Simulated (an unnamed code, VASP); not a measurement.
## Cross-check of SrGa2 (P6/mmm) between VASP and the unnamed code

Aim: how closely do two programs agree when they are given the same cell, functional and k mesh? The cell is taken from a series of runs on this material, whose earlier steps may have relaxed, scaled, displaced or heated it; both programs get it as it stands.

Program: the unnamed code. Level of theory: plane waves, with VASP 6.6.1 beside it; LDA. Results are calculated unless marked as measured.

## Step 1: Set-up

It takes space group P6/mmm (No. 191, hexagonal). The conventional cell has a = 4.308 Å, b = 4.308 Å, c = 4.801 Å, α = 90.00°, β = 90.00°, γ = 120.00°. Nearest to Sr lie 12 Ga at 3.46 Å. Ga has 3 Ga at 2.49 Å and 6 Sr at 3.46 Å nearest. Farther neighbours are not listed.

Coordinates:

```
Sr Ga
1.0
     4.30786    0.00000    0.00000
    -2.15393    3.73072    0.00000
     0.00000    0.00000    4.80054
Sr Ga
1 2
Cartesian
  0.0000 0.0000 0.0000
  0.0000 2.4871 2.4003
  2.1539 1.2436 2.4003
```

## Step 2: VASP: relaxation of cell and atoms, LDA

The relaxed volume is the usual yardstick between codes: in a stiff, nearly cubic crystal its relative difference is about their pressure difference at one cell divided by the bulk modulus.

Lines of VASP's logs that name or quote its potential files are left out.

Input file INCAR:

```
SYSTEM = SrGa2
PREC     = Accurate       ! precision mode
ENCUT    = 600            ! plane-wave cutoff, eV
EDIFF    = 1E-6           ! SCF threshold, eV
ISMEAR   = -1             ! smearing method
SIGMA    = 0.05           ! smearing width, eV
LREAL    = .False.        ! projectors in reciprocal space
LASPH    = .True.         ! aspherical terms in the spheres
NELM     = 80             ! most SCF steps
ALGO     = Normal         ! electronic algorithm
ISIF     = 3              ! what is computed and relaxed
LWAVE    = .False.        ! write WAVECAR
LCHARG   = .False.        ! write CHGCAR
GGA      = CA             ! functional
IBRION   = 2              ! ionic algorithm
NSW      = 80             ! ionic steps
EDIFFG   = -0.01          ! ionic threshold
```

Input file POSCAR:

```
SrGa2
1.0
    4.3078587000      0.0000000000      0.0000000000
   -2.1539294000      3.7307151000      0.0000000000
    0.0000000000      0.0000000000      4.8005443000
Sr Ga
1 2
Direct
    0.0000000000      0.0000000000      0.0000000000
    0.3333333300      0.6666666700      0.5000000000
    0.6666666700      0.3333333300      0.5000000000
```

Input file KPOINTS:

```
regular mesh
0
Gamma
  10 10 8
  0 0 0
```

The projector-augmented-wave data sets are Sr_sv and Ga_d (LDA family, release 64).

Command:

```bash
$ mpirun -np 1 vasp_std > vasp.out
```

Numbers of over 12 decimals in the logs are rounded to 6 here.

The log of the run:

```text
[banner, memory and clock lines left out]
POSCAR found type information on POSCAR SrGa
 POSCAR found :  2 types and       3 ions
 LDA part: xc-table for (Slater(with rela. corr.)+CA(PZ))
 , standard interpolation
 POSCAR, INCAR and KPOINTS ok, starting setup
 FFT: planning ... GRIDC
 FFT: planning ... GRID_SOFT
 FFT: planning ... GRID
 WAVECAR not read
 entering main loop
N       E                     dE             d eps       ncg     rms          rms(c)
DAV:   1     0.281928287796E+03    0.28193E+03   -0.19983E+04  3092   0.272E+03
DAV:   2     0.188446864399E+02   -0.26308E+03   -0.25757E+03  3304   0.520E+02
DAV:   3    -0.965413270325E+01   -0.28499E+02   -0.28210E+02  3566   0.144E+02
DAV:   4    -0.109241936041E+02   -0.12701E+01   -0.12632E+01  5388   0.268E+01
DAV:   5    -0.109525500313E+02   -0.28356E-01   -0.28352E-01  3982   0.335E+00    0.158E+01
DAV:   6    -0.107688951515E+02    0.18365E+00   -0.23316E-01  4146   0.554E+00    0.958E+00
DAV:   7    -0.107108530261E+02    0.58042E-01   -0.31797E-01  4472   0.432E+00    0.683E-01
DAV:   8    -0.107091480689E+02    0.17050E-02   -0.36746E-02  3990   0.175E+00    0.238E-01
DAV:   9    -0.107091652729E+02   -0.17204E-04   -0.37856E-03  4916   0.310E-01    0.102E-01
DAV:  10    -0.107091718381E+02   -0.65652E-05   -0.13543E-04  3654   0.787E-02    0.480E-02
DAV:  11    -0.107091724599E+02   -0.62178E-06   -0.13858E-05  5430   0.250E-02    0.126E-02
DAV:  12    -0.107091725642E+02   -0.10432E-06   -0.53264E-07  2524   0.499E-03
   1 F= -.10709173E+02 E0= -.10704546E+02  d E =-.107092E+02
[...]
2 F= -.10753437E+02 E0= -.10748728E+02  d E =-.442647E-01
[...]
3 F= -.10753627E+02 E0= -.10748923E+02  d E =-.444545E-01
[...]
4 F= -.10753602E+02 E0= -.10748900E+02  d E =-.444296E-01
[...]
5 F= -.10757239E+02 E0= -.10752873E+02  d E =-.363683E-02
       N       E                     dE             d eps       ncg     rms          rms(c)
DAV:   1    -0.107701404535E+02   -0.12901E-01   -0.28449E-01  3296   0.440E+00    0.682E-01
DAV:   2    -0.107616472087E+02    0.84932E-02   -0.15409E-02  3766   0.167E+00    0.359E-01
DAV:   3    -0.107581260088E+02    0.35212E-02   -0.52043E-03  3902   0.686E-01    0.104E-01
DAV:   4    -0.107580562776E+02    0.69731E-04   -0.13056E-03  3600   0.290E-01    0.298E-02
DAV:   5    -0.107580589990E+02   -0.27214E-05   -0.94088E-05  3980   0.951E-02    0.142E-02
DAV:   6    -0.107580587617E+02    0.23730E-06   -0.82470E-06  3786   0.247E-02
   6 F= -.10758059E+02 E0= -.10753829E+02  d E =-.445659E-02
[... lines that VASP prints between these steps are left out, but for these:]
 ZBRENT: interpolating
 ZBRENT: accuracy reached
 reached required accuracy - stopping structural energy minimisation
```

Hardware: 1 MPI rank of an x86-64 processor (model not recorded), shared host.

From OUTCAR (step 2):

```text
 ion  position               nearest neighbor table
   1  0.000  0.000  0.000-   2 3.46   3 3.46   2 3.46   3 3.46   3 3.46   3 3.46   2 3.46   2 3.46
                             3 3.46   3 3.46   2 3.46   2 3.46
   2  0.333  0.667  0.500-   3 2.49   3 2.49   3 2.49   1 3.46   1 3.46   1 3.46   1 3.46   1 3.46
                             1 3.46
   3  0.667  0.333  0.500-   2 2.49   2 2.49   2 2.49   1 3.46   1 3.46   1 3.46   1 3.46   1 3.46
                             1 3.46

----------------------------------------------------------------------------------------

  volume of cell :      77.1514

  direct lattice vectors                    reciprocal lattice vectors
     4.307858700  0.000000000  0.000000000     0.232133891  0.134022566  0.000000000
    -2.153929400  3.730715100  0.000000000     0.000000000  0.268045126  0.000000000
     0.000000000  0.000000000  4.800544300     0.000000000  0.000000000  0.208309712

 Following reciprocal coordinates:
            Coordinates               Weight
  0.000000  0.000000  0.000000      1.000000
  0.100000  0.000000  0.000000      6.000000
  0.200000  0.000000  0.000000      6.000000
  0.300000  0.000000  0.000000      6.000000
  0.400000  0.000000  0.000000      6.000000
  0.500000  0.000000  0.000000      3.000000
  0.100000  0.100000  0.000000      6.000000
  0.200000  0.100000  0.000000     12.000000
  0.300000  0.100000  0.000000     12.000000
  0.400000  0.100000  0.000000     12.000000
  0.200000  0.200000  0.000000      6.000000
  0.300000  0.200000  0.000000     12.000000
  0.400000  0.200000  0.000000      6.000000
  0.300000  0.300000  0.000000      6.000000
  0.000000  0.000000  0.125000      2.000000
  0.100000  0.000000  0.125000     12.000000
  0.200000  0.000000  0.125000     12.000000
  0.300000  0.000000  0.125000     12.000000
  0.400000  0.000000  0.125000     12.000000
  0.500000  0.000000  0.125000      6.000000
[...]
16       2.2974      2.00000
     17       3.9454      0.00442
     18       3.9454      0.00442
     19       5.0364      0.00000
     20       5.0681      0.00000
     21       7.2955      0.00000
     22       7.2955      0.00000

 k-point    16 :       0.1000    0.0000    0.1250
  band No.  band energies     occupation
      1     -31.2999      2.00000
      2     -13.4696      2.00000
      3     -13.4026      2.00000
      4     -13.3864      2.00000
      5     -11.0246      2.00000
      6     -10.9451      2.00000
      7     -10.9400      2.00000
      8     -10.9083      2.00000
      9     -10.9016      2.00000
     10     -10.7030      2.00000
     11     -10.6943      2.00000
     12     -10.6574      2.00000
     13     -10.6510      2.00000
     14     -10.6217      2.00000
     15      -5.2250      2.00000
     16       2.3615      2.00000
     17       2.8186      2.00000
     18       3.8154      0.05796
     19       5.0264      0.00000
     20       6.0795      0.00000
     21       7.1749      0.00000
     22       7.2920      0.00000

 k-point    17 :       0.2000    0.0000    0.1250
  band No.  band energies     occupation
      1     -31.2969      2.00000
      2     -13.4655      2.00000
      3     -13.4529      2.00000
      4     -13.3976      2.00000
      5     -11.0371      2.00000
      6     -10.9967      2.00000
      7     -10.9705      2.00000
      8     -10.9162      2.00000
      9     -10.8907      2.00000
     10     -10.6720      2.00000
     11     -10.6679      2.00000
     12     -10.6439      2.00000
     13     -10.6298      2.00000
     14     -10.6021      2.00000
     15      -4.8906      2.00000
     16       1.3253      2.00000
     17       2.5653      2.00000
     18       3.5045      1.87490
     19       4.8917      0.00000
     20       6.4120      0.00000
     21       7.3102      0.00000
     22       7.4399      0.00000

 k-point    18 :       0.3000    0.0000    0.1250
  band No.  band energies     occupation
      1     -31.2933      2.00000
      2     -13.5207      2.00000
      3     -13.4533      2.00000
      4     -13.4113      2.00000
      5     -11.0719      2.00000
      6     -11.0421      2.00000
      7     -10.9723      2.00000
      8     -10.9255      2.00000
      9     -10.8723      2.00000
     10     -10.6855      2.00000
     11     -10.6690      2.00000
     12     -10.6348      2.00000
     13     -10.5692      2.00000
     14     -10.5594      2.00000
     15      -4.3528      2.00000
     16      -0.0651      2.00000
     17       2.8364      2.00000
     18       3.1685      1.99984
     19       4.5310      0.00000
     20       6.4898      0.00000
     21       6.8145      0.00000
     22       7.7175      0.00000

 [... further k-points ...]

------------------------ aborting loop because EDIFF is reached ----------------------------------------

  FORCE on cell =-STRESS in cart. coord.  units (eV):
  Direction    XX          YY          ZZ          XY          YZ          ZX
  --------------------------------------------------------------------------------------
  augment   248.78483   248.78485   250.13381     0.00001    -0.00000    -0.00000
  -------------------------------------------------------------------------------------
  Total       -0.0023556     -0.0023556     -0.0227702      0.0000000     -0.0000000     -0.0000000
  in kB       -0.0522251     -0.0522251     -0.5048248      0.0000000     -0.0000000     -0.0000000
  external PRESSURE =      -0.2030916 kB  Pullay stress =       0.0000000 kB

 VOLUME and BASIS-vectors are now :
 -----------------------------------------------------------------------------
  energy-cutoff  :      600.00
  volume of cell :       72.27
      direct lattice vectors                 reciprocal lattice vectors
     4.246785130  0.000000001  0.000000000     0.235472238  0.135949962  0.000000000
    -2.123392613  3.677823835 -0.000000000    -0.000000000  0.271899918  0.000000000
     0.000000000 -0.000000000  4.626853848    -0.000000000  0.000000000  0.216129585

 POSITION                                       TOTAL-FORCE (eV/Angst)
 -----------------------------------------------------------------------------------
     -0.00000      0.00000     -0.00000         0.000000     -0.000000      0.000000
     -0.00000      2.45188      2.31343        -0.000000     -0.000000      0.000000
      2.12339      1.22594      2.31343         0.000000      0.000000     -0.000000
 -----------------------------------------------------------------------------------
    total drift:                               -0.000000      0.000000      0.000000

  FREE ENERGIE OF THE ION-ELECTRON SYSTEM (eV)
  ---------------------------------------------------
  free  energy   TOTEN  =       -10.7580587617 eV

  energy  without entropy=      -10.7495986647  energy(sigma->0) =      -10.75382871

 reached required accuracy - stopping structural energy minimisation

[... 6 further parts left out ...]
```

CONTCAR:

```
SrGa2
   1.00000000000000
     4.2467851297311574    0.0000000008377371    0.0000000000000000
    -2.1233926134312151    3.6778238349374965   -0.0000000000000000
     0.0000000000000000   -0.0000000000000000    4.6268538482635799
  Sr              Ga
     1     2
Direct
     0.0000000000000000    0.0000000000000000    0.0000000000000000
     0.3333333300000021    0.6666666699999979    0.5000000000000000
     0.6666666699999979    0.3333333300000021    0.5000000000000000
```

[end of part 1 of 2]

[Lines on the potential files, build, host, timing and source positions are cut from VASP's logs without a mark.]

[Logs are printed without paths, hosts, clocks, repeated set-up lines and the standing remarks that a program may print on its own settings, such as how far it seeks lower states.]

[Hosts, paths, dates, database ids (printed as entryN), source tags and the programs' standing remarks are cut or masked in the printed files.]

[VASP runs that did not converge can be left out without a line of their own.]
